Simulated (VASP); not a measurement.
# YIr2 (Fd-3m) in VASP: a series of runs, part 2 of 2

VASP 6.6.1.

### 3 Relaxation of cell and atoms, PBEsol, target pressure 15 GPa, at which the enthalpy is minimised

This run uses another cell than the first one, of 16.49 Å³/atom.

Contents of INCAR:

```
SYSTEM = YIr2
PREC = Accurate ; ENCUT = 600
EDIFF = 1E-6 ; ISMEAR = 0
SIGMA = 0.1 ; LREAL = .False.
LASPH = .True. ; NELM = 100
ALGO = Fast ; ISIF = 3
LWAVE = .False. ; LCHARG = .False.
GGA = PS ; IBRION = 2
NSW = 70 ; EDIFFG = -0.008
PSTRESS = 150.0
```

Contents of KPOINTS:

```
Automatic mesh
0
Gamma
  8 8 8
  0 0 0
```

Contents of POSCAR:

```
YIr2
1.0
    0.0000000000      3.6708207319      3.6708207319
    3.6708207319      0.0000000000      3.6708207319
    3.6708207319      3.6708207319      0.0000000000
Y Ir
2 4
Direct
    0.5000000000      0.5000000000      0.5000000000
    0.7500000000      0.7500000000      0.7500000000
    0.1250000000      0.1250000000      0.1250000000
    0.6250000000      0.1250000000      0.1250000000
    0.1250000000      0.1250000000      0.6250000000
    0.1250000000      0.6250000000      0.1250000000
```

Potentials or basis: VASP PAW PBE potentials, release 64 (Y_sv, Ir).

On the command line:

```sh
> cat potpaw_PBE.64/Y_sv/POTCAR potpaw_PBE.64/Ir/POTCAR > POTCAR
> mpirun -np 1 vasp_std > vasp.out
```

OUTCAR:

```text
SYSTEM = YIr2
   PREC = Accurate
   ENCUT = 600
   EDIFF = 1E-6
   ISMEAR = 0
   LREAL = .False.
   LASPH = .True.
   NELM = 100
   ISIF = 3
   GGA = PS
   IBRION = 2
   NSW = 70
   EDIFFG = -0.008
   PSTRESS = 150.0

 ion  position               nearest neighbor table
   1  0.500  0.500  0.500-   4 3.04   6 3.04   3 3.04   4 3.04   6 3.04   3 3.04   5 3.04   3 3.04
                             4 3.04   5 3.04   6 3.04   5 3.04   2 3.18   2 3.18   2 3.18   2 3.18
   2  0.750  0.750  0.750-   4 3.04   6 3.04   5 3.04   3 3.04   4 3.04   6 3.04   3 3.04   3 3.04
                             5 3.04   4 3.04   5 3.04   6 3.04   1 3.18   1 3.18   1 3.18   1 3.18
   3  0.125  0.125  0.125-   4 2.60   5 2.60   6 2.60   5 2.60   6 2.60   4 2.60   1 3.04   2 3.04
                             1 3.04   2 3.04   1 3.04   2 3.04
   4  0.625  0.125  0.125-   3 2.60   5 2.60   6 2.60   3 2.60   5 2.60   6 2.60   1 3.04   2 3.04
                             1 3.04   2 3.04   2 3.04   1 3.04
   5  0.125  0.125  0.625-   3 2.60   3 2.60   4 2.60   6 2.60   6 2.60   4 2.60   1 3.04   2 3.04
                             1 3.04   2 3.04   1 3.04   2 3.04
   6  0.125  0.625  0.125-   3 2.60   5 2.60   3 2.60   4 2.60   5 2.60   4 2.60   1 3.04   2 3.04
                             1 3.04   2 3.04   1 3.04   2 3.04

  LATTYP: Found a face centered cubic cell.
 ALAT       =     7.3416414638

  Lattice vectors:

 A1 = (   0.0000000000,   3.6708207319,   3.6708207319)
 A2 = (   3.6708207319,   0.0000000000,   3.6708207319)
 A3 = (   3.6708207319,   3.6708207319,   0.0000000000)

[... 192 lines left out ...]
  Direction    XX          YY          ZZ          XY          YZ          ZX
  --------------------------------------------------------------------------------------
  -------------------------------------------------------------------------------------
  Total        9.7201117      9.7201117      9.7201117      0.0000000     -0.0000000      0.0000000
  in kB      157.4208726    157.4208726    157.4208726      0.0000000     -0.0000000      0.0000000
  external PRESSURE =       7.4208726 kB  Pullay stress =     150.0000000 kB
[... 71 lines left out ...]
--------------------------------------- Ionic step        3  -------------------------------------------

 number of electron      58.0000001 magnetization

 Free energy of the ion-electron system (eV)
  ---------------------------------------------------
  ext. energy  EPLUGINS =         0.00000000
  ---------------------------------------------------
  free energy    TOTEN  =       -57.46998167 eV

  energy without entropy =      -57.45663650  energy(sigma->0) =      -57.46330909

 E-fermi :   7.8829     XC(G=0): -12.9121

 val. band max:        7.8351095210   @ k =  -0.2500   0.2500   0.0000
 cond. band min:       7.8880462846   @ k =   0.2500   0.2500   0.0000
 fundamental gap:      0.0529367636
 Fermi energy:         7.8829164822

 k-point     1 :       0.0000    0.0000    0.0000
  band No.  band energies     occupation
      1     -34.0475      2.00000
      2     -33.8566      2.00000
      3     -14.3748      2.00000
      4     -14.3748      2.00000
      5     -14.3748      2.00000
      6     -13.8865      2.00000
[... 877 lines left out ...]
     33       9.7620      0.00000
     34       9.8061      0.00000

 [... further k-points ...]
[... 5 lines left out ...]
  --------------------------------------------------------------------------------------
  -------------------------------------------------------------------------------------
  Total        9.2848596      9.2848596      9.2848596      0.0000000     -0.0000000     -0.0000000
  in kB      149.9854236    149.9854236    149.9854236      0.0000000     -0.0000000     -0.0000000
  external PRESSURE =      -0.0145764 kB  Pullay stress =     150.0000000 kB
[... 25 lines left out ...]
  energy  without entropy=      -57.4566365018  energy(sigma->0) =      -57.46330909

  enthalpy is  TOTEN    =       -48.1842196866 eV   P V=        9.2857619843

 reached required accuracy - stopping structural energy minimisation
```

Wall time 4.1 min (1 thread of Intel Xeon 6975P-C (Granite Rapids), shared host); peak memory 0.35 GiB.

Results:

```yaml
Free_energy: -57.4700 eV
Relaxed_volume: 16.53 Å³/atom
Relaxed_cell: a = 5.196 Å, b = 5.196 Å, c = 5.196 Å, α = 60.00°, β = 60.00°, γ = 60.00°
Space_group_after_relaxing_to_0.1_Å: Fd-3m (No. 227)
Energy_change_on_relaxing_the_run_minimises_the_enthalpy: -4.1 meV/atom
Ionic_steps: 3
Pressure_after_relaxing: 15.0 GPa
Band_gap_on_the_k_mesh: zero (bands 29 and 30 overlap by 0.63 eV)
```

The path:
```
step  energy change (eV)  largest force (eV/Å)  pressure (GPa)  volume (Å³)
   1              0.0000                0.0000           15.74        98.93
   2             -0.0970                0.0000           12.61       100.03
   3             -0.0244                0.0000           15.00        99.18
```

Final structure:
```
Y Ir
1.0
     0.00000    3.67397    3.67397
     3.67397    0.00000    3.67397
     3.67397    3.67397    0.00000
Y Ir
2 4
Direct
  0.50000 0.50000 0.50000
  0.75000 0.75000 0.75000
  0.12500 0.12500 0.12500
  0.62500 0.12500 0.12500
  0.12500 0.12500 0.62500
  0.12500 0.62500 0.12500
```

Levels at points of the mesh, in eV from the Fermi level:
| k point | band 26 | band 27 | band 28 | band 29 | band 30 | band 31 | band 32 | band 33 |
| --- | --- | --- | --- | --- | --- | --- | --- | --- |
| (0.00, 0.00, 0.00) | -0.66 | -0.65 | -0.65 | 0.02 | 0.02 | 0.02 | 1.22 | 2.63 |
| (0.50, 0.00, 0.00) | -0.86 | -0.82 | -0.25 | -0.25 | 1.07 | 1.07 | 1.21 | 1.76 |
| (0.50, 0.50, 0.00) | -2.63 | -0.67 | -0.67 | -0.54 | -0.54 | 0.68 | 0.68 | 2.70 |

Caveat: the cell is relaxed towards a set pressure, so the run minimises the enthalpy, not the energy; the PAW data sets were made with another functional, which shifts forces and pressure a little; spin-orbit coupling is left out, which moves the levels of the heavy elements.

The gap in the log of VASP goes by the Fermi energy; the results here count the filled bands.